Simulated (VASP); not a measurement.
# ScPd (Pm-3m) in VASP: a series of runs

Runs on ScPd. Level: r2SCAN. Tasks: single point.

Everything below comes from runs of VASP 6.6.1. Logs are shortened: lines on timing, memory, paths and dates and some standing lists are left out, and cuts for length are marked.

**1. The cell of the first run**

It takes space group Pm-3m (No. 221, cubic). Conventional cell: a = 3.216 Å, b = 3.216 Å, c = 3.216 Å, α = 90.00°, β = 90.00°, γ = 90.00°. Within 3.7 Å of Sc (site symmetry m-3m) lie 8 Pd at 2.79 Å and 6 Sc at 3.22 Å. Pd (site symmetry m-3m) has 8 Sc at 2.79 Å and 6 Pd at 3.22 Å within 3.7 Å.

**2. Single point, r2SCAN**

The input, POSCAR:

```
ScPd
1.0
    3.2159811949      0.0000000000      0.0000000000
    0.0000000000      3.2159811949      0.0000000000
    0.0000000000      0.0000000000      3.2159811949
Sc Pd
1 1
Direct
    0.5000000000      0.5000000000      0.5000000000
    0.0000000000      0.0000000000      0.0000000000
```

The input, INCAR.step1:

```
PREC = Accurate
ENCUT = 520
ISMEAR = 1
SIGMA = 0.1
LREAL = F
LASPH = T
NELM = 60
NBANDS = 18
GGA = PE
ALGO = Normal
EDIFF = 1E-4
LWAVE = T
LCHARG = F
```

The input, INCAR.step2:

```
PREC = Accurate
ENCUT = 520
EDIFF = 1E-6
ISMEAR = 1
SIGMA = 0.1
LREAL = F
LASPH = T
NELM = 60
ALGO = Normal
ISIF = 2
LWAVE = F
LCHARG = F
METAGGA = R2SCAN
LMIXTAU = T
NBANDS = 18
ISTART = 1
```

The input, KPOINTS:

```
regular mesh
0
Gamma
  7 7 7
```

Potentials or basis: VASP PAW PBE potentials, release 64 (Sc_sv, Pd).

Command:

```
cat potpaw_PBE.64/Sc_sv/POTCAR potpaw_PBE.64/Pd/POTCAR > POTCAR
cp INCAR.step1 INCAR
mpirun -np 1 vasp_std > vasp.out
cp INCAR.step2 INCAR
mpirun -np 1 vasp_std > vasp.out
```

OUTCAR:

```text
PREC = Accurate
   ENCUT = 520
   EDIFF = 1E-6
   ISMEAR = 1
   LREAL = F
   LASPH = T
   NELM = 60
   ISIF = 2
   METAGGA = R2SCAN
   ISTART = 1

 ion  position               nearest neighbor table
   1  0.500  0.500  0.500-   2 2.79   2 2.79   2 2.79   2 2.79   2 2.79   2 2.79   2 2.79   2 2.79

   2  0.000  0.000  0.000-   1 2.79   1 2.79   1 2.79   1 2.79   1 2.79   1 2.79   1 2.79   1 2.79

  LATTYP: Found a simple cubic cell.
 ALAT       =     3.2159811949

  Lattice vectors:

 A1 = (   3.2159811949,   0.0000000000,   0.0000000000)
 A2 = (   0.0000000000,   3.2159811949,   0.0000000000)
 A3 = (   0.0000000000,   0.0000000000,   3.2159811949)

Analysis of symmetry for initial positions (statically):
=====================================================================
 Subroutine PRICEL returns:
 Original cell was already a primitive cell.

 Routine SETGRP: Setting up the symmetry group for a
 simple cubic supercell.

 Subroutine GETGRP returns: Found 48 space group operations
 (whereof 48 operations were pure point group operations)
 out of a pool of 48 trial point group operations.

The static configuration has the point symmetry O_h .

Analysis of symmetry for dynamics (positions and initial velocities):
=====================================================================
 Subroutine PRICEL returns:
 Original cell was already a primitive cell.

 Routine SETGRP: Setting up the symmetry group for a
 simple cubic supercell.

 Subroutine GETGRP returns: Found 48 space group operations
 (whereof 48 operations were pure point group operations)
 out of a pool of 48 trial point group operations.

The dynamic configuration has the point symmetry O_h .

 Subroutine INISYM returns: Found 48 space group operations
 (whereof 48 operations are pure point group operations),
 and found     1 'primitive' translations

----------------------------------------------------------------------------------------

                                     Primitive cell

  volume of cell :      33.2614

  direct lattice vectors                    reciprocal lattice vectors
     3.215981195  0.000000000  0.000000000     0.310947092  0.000000000  0.000000000
     0.000000000  3.215981195  0.000000000     0.000000000  0.310947092  0.000000000
     0.000000000  0.000000000  3.215981195     0.000000000  0.000000000  0.310947092

  length of vectors
     3.215981195  3.215981195  3.215981195     0.310947092  0.310947092  0.310947092

  position of ions in fractional coordinates (direct lattice)
     0.500000000  0.500000000  0.500000000
     0.000000000  0.000000000  0.000000000

  ion indices of the primitive-cell ions
   primitive index   ion index
                 1           1
                 2           2

----------------------------------------------------------------------------------------

 KPOINTS: regular mesh

Automatic generation of k-mesh.
 Grid dimensions read from file:
 generate k-points for:    7    7    7

 Generating k-lattice:

  Cartesian coordinates                     Fractional coordinates (reciprocal lattice)
     0.044421013  0.000000000  0.000000000     0.142857143  0.000000000  0.000000000
     0.000000000  0.044421013  0.000000000     0.000000000  0.142857143  0.000000000
     0.000000000  0.000000000  0.044421013     0.000000000  0.000000000  0.142857143

  Length of vectors
     0.044421013  0.044421013  0.044421013

  Shift w.r.t. Gamma in fractional coordinates (k-lattice)
     0.000000000  0.000000000  0.000000000

 Subroutine IBZKPT returns following result:
 ===========================================

 Found     20 irreducible k-points:

 Following reciprocal coordinates:
            Coordinates               Weight
  0.000000  0.000000  0.000000      1.000000
  0.142857  0.000000  0.000000      6.000000
  0.285714  0.000000  0.000000      6.000000
  0.428571  0.000000  0.000000      6.000000
  0.142857  0.142857  0.000000     12.000000
  0.285714  0.142857  0.000000     24.000000
[... 12 lines left out ...]
  0.428571  0.428571  0.285714     24.000000
  0.428571  0.428571  0.428571      8.000000
   k-points           NKPTS =     20   k-points in BZ     NKDIM =     20   number of bands    NBANDS=     18
   number of dos      NEDOS =    301   number of ions     NIONS =      2
   total plane-waves  NPLWV =  13824
   dimension x,y,z NGX =    24 NGY =   24 NGZ =   24
   dimension x,y,z NGXF=    48 NGYF=   48 NGZF=   48
   ions per type =               1   1
   NGX,Y,Z   is equivalent  to a cutoff of  12.41, 12.41, 12.41 a.u.
   NGXF,Y,Z  is equivalent  to a cutoff of  24.81, 24.81, 24.81 a.u.
 SYSTEM =  unknown system
   PREC   = accura    normal or accurate (medium, high low for compatibility)
   ISTART =      1    job   : 0-new  1-cont  2-samecut
   ICHARG =      0    charge: 1-file 2-atom 10-const
   ISPIN  =      1    spin polarized calculation?
   LNONCOLLINEAR =      F non collinear calculations
   LSORBIT =      F    spin-orbit coupling
   LASPH  =      T    aspherical Exc in radial PAW
   ENCUT  =  520.0 eV  38.22 Ry    6.18 a.u.   5.98  5.98  5.98*2*pi/ulx,y,z
   NELM   =     60;   NELMIN=  2; NELMDL=  0     # of ELM steps
   EDIFF  = 0.1E-05   stopping-criterion for ELM
   LREAL  =      F    real-space projection
   EDIFFG = 0.1E-04   stopping-criterion for IOM
   NSW    =      0    number of steps for IOM
   IBRION =     -1    ionic relax: 0-MD 1-quasi-New 2-CG
   NFREE  =      0    steps in history (QN), initial steepest desc. (CG)
   ISIF   =      2    stress and relaxation
   ISYM   =      2    0-nonsym 1-usesym 2-fastsym
   POTIM  = 0.5000    time-step for ionic-motion
   TEBEG  =    0.0;   TEEND  =   0.0 temperature during run
   PSTRESS=    0.0 pullay stress
   NELECT =      21.0000    total number of electrons
   NUPDOWN=      -1.0000    fix difference up-down
   EMIN   =  10.00;   EMAX   =-10.00  energy-range for DOS
   EFERMI =   0.00;   METHOD = LEGACY
   ISMEAR =     1;   SIGMA  =   0.10  broadening in eV -4-tet -1-fermi 0-gaus
   EFERMI_NEDOS =   21; number of points for ismear=-14 and -15
   IALGO  =     38    algorithm
   IMIX   =      4    mixing-type and parameters
     AMIX     =   0.40;   BMIX     =  1.00
     AMIX_MAG =   1.60;   BMIX_MAG =  1.00
  volume/ion in A,a.u.               =      16.63       112.23
  Fermi-wavevector in a.u.,A,eV,Ry     =   1.404433  2.653994 26.836576  1.972433
  Thomas-Fermi vector in A             =   2.526995
   LORBIT       =      0    0 simple, 1 ext, 2 COOP (PROOUT), +10 PAW based schemes
   METAGGA = R2SCAN    functional components
   LHFCALC =     F    Hartree Fock is set to
   AEXX    =    0.0000 exact exchange contribution
   IVDW    =     0    specifies the selected vdW correction
   LEPSILON=     F    determine dielectric tensor
   LRPA    =     F    only Hartree local field effects (RPA)
 non-spin polarized calculation
 Methfessel and Paxton  Order N= 1 SIGMA  =   0.10
  energy-cutoff  :      520.00
  volume of cell :       33.26
 maximum number of plane-waves:       916
 NGX is ok and might be reduce to    24
   NGX = 11   NGY = 11   NGZ = 11

 number of electron      20.9999996 magnetization

 Free energy of the ion-electron system (eV)
  ---------------------------------------------------
  ext. energy  EPLUGINS =         0.00000000
  ---------------------------------------------------
  free energy    TOTEN  =       -36.02785610 eV

  energy without entropy =      -36.02038112  energy(sigma->0) =      -36.02536444

 E-fermi :   8.0543     XC(G=0): -12.9790

 val. band max:        8.0515462953   @ k =   0.4286   0.4286   0.2857
 cond. band min:       8.3601453367   @ k =   0.4286   0.0000   0.0000
 fundamental gap:      0.3085990414
 Fermi energy:         8.0543129847

 k-point     1 :       0.0000    0.0000    0.0000
  band No.  band energies     occupation
      1     -43.6876      2.00000
      2     -21.2419      2.00000
      3     -21.2419      2.00000
      4     -21.2419      2.00000
      5       0.7556      2.00000
      6       2.8225      2.00000
[... 10 lines left out ...]
     17      16.5282      0.00000
     18      16.5282      0.00000

 k-point     2 :       0.1429    0.0000    0.0000
  band No.  band energies     occupation
      1     -43.6825      2.00000
      2     -21.2955      2.00000
      3     -21.2389      2.00000
      4     -21.2389      2.00000
      5       1.1394      2.00000
      6       2.9498      2.00000
[... 10 lines left out ...]
     17      17.5818      0.00000
     18      17.5818      0.00000

 k-point     3 :       0.2857    0.0000    0.0000
  band No.  band energies     occupation
      1     -43.6709      2.00000
      2     -21.4141      2.00000
      3     -21.2321      2.00000
      4     -21.2321      2.00000
      5       2.1384      2.00000
      6       3.2697      2.00000
[... 10 lines left out ...]
     17      19.8692      0.00000
     18      19.8692      0.00000

 k-point     4 :       0.4286    0.0000    0.0000
  band No.  band energies     occupation
      1     -43.6616      2.00000
      2     -21.5076      2.00000
      3     -21.2266      2.00000
      4     -21.2266      2.00000
      5       3.0486      2.00000
      6       3.5735      2.00000
[... 291 lines left out ...]
      4     -21.3622      2.00000
      5       3.4594      2.00000
      6       3.9162      2.00000
[... 10 lines left out ...]
     17      17.2237      0.00000
     18      18.1003      0.00000

 k-point    19 :       0.4286    0.4286    0.2857
  band No.  band energies     occupation
      1     -43.6247      2.00000
      2     -21.4487      2.00000
      3     -21.4480      2.00000
      4     -21.3565      2.00000
      5       3.3845      2.00000
      6       3.8484      2.00000
[... 10 lines left out ...]
     17      16.0359      0.00000
     18      17.7930      0.00000

 k-point    20 :       0.4286    0.4286    0.4286
  band No.  band energies     occupation
      1     -43.6164      2.00000
      2     -21.4423      2.00000
      3     -21.4423      2.00000
      4     -21.4412      2.00000
      5       3.6052      2.00000
      6       3.7253      2.00000
[... 10 lines left out ...]
     17      16.6102      0.00000
     18      16.6102      0.00000

------------------------ aborting loop because EDIFF is reached ----------------------------------------

  FORCE on cell =-STRESS in cart. coord.  units (eV):
  Direction    XX          YY          ZZ          XY          YZ          ZX
  --------------------------------------------------------------------------------------
  -------------------------------------------------------------------------------------
  Total        2.3758553      2.3758553      2.3758553      0.0000000      0.0000000     -0.0000000
  in kB      114.4432211    114.4432211    114.4432211      0.0000000      0.0000000     -0.0000000
  external PRESSURE =     114.4432211 kB  Pullay stress =       0.0000000 kB

 VOLUME and BASIS-vectors are now :
 -----------------------------------------------------------------------------
  energy-cutoff  :      520.00
  volume of cell :       33.26
      direct lattice vectors                 reciprocal lattice vectors
     3.215981195  0.000000000  0.000000000     0.310947092  0.000000000  0.000000000
     0.000000000  3.215981195  0.000000000     0.000000000  0.310947092  0.000000000
     0.000000000  0.000000000  3.215981195     0.000000000  0.000000000  0.310947092

 POSITION                                       TOTAL-FORCE (eV/Angst)
 -----------------------------------------------------------------------------------
      1.60799      1.60799      1.60799         0.000000      0.000000      0.000000
      0.00000      0.00000      0.00000         0.000000      0.000000      0.000000
 -----------------------------------------------------------------------------------
    total drift:                                0.000000      0.000000     -0.000000

  FREE ENERGIE OF THE ION-ELECTRON SYSTEM (eV)
  ---------------------------------------------------
  free  energy   TOTEN  =       -36.0278561049 eV

  energy  without entropy=      -36.0203811219  energy(sigma->0) =      -36.02536444
```

Wall time 2 min (1 thread of Intel Xeon 8259CL, shared host); peak memory 0.15 GiB.

What came out:

```
Free energy            : -36.0279 eV
Pressure               : 11.4 GPa
Band gap on the k mesh : zero (an odd number of electrons rules out a gap without spin polarisation)
```

Levels at points of the mesh, in eV from the Fermi level:
| k point | band 7 | band 8 | band 9 | band 10 | band 11 | band 12 | band 13 | band 14 |
| --- | --- | --- | --- | --- | --- | --- | --- | --- |
| (0.00, 0.00, 0.00) | -5.23 | -3.09 | -3.09 | -3.09 | 1.56 | 1.56 | 3.82 | 3.82 |

Caveat: the cell stands under pressure; the PAW data sets were made with another functional, which shifts forces and pressure a little.

[end of part 1 of 2]
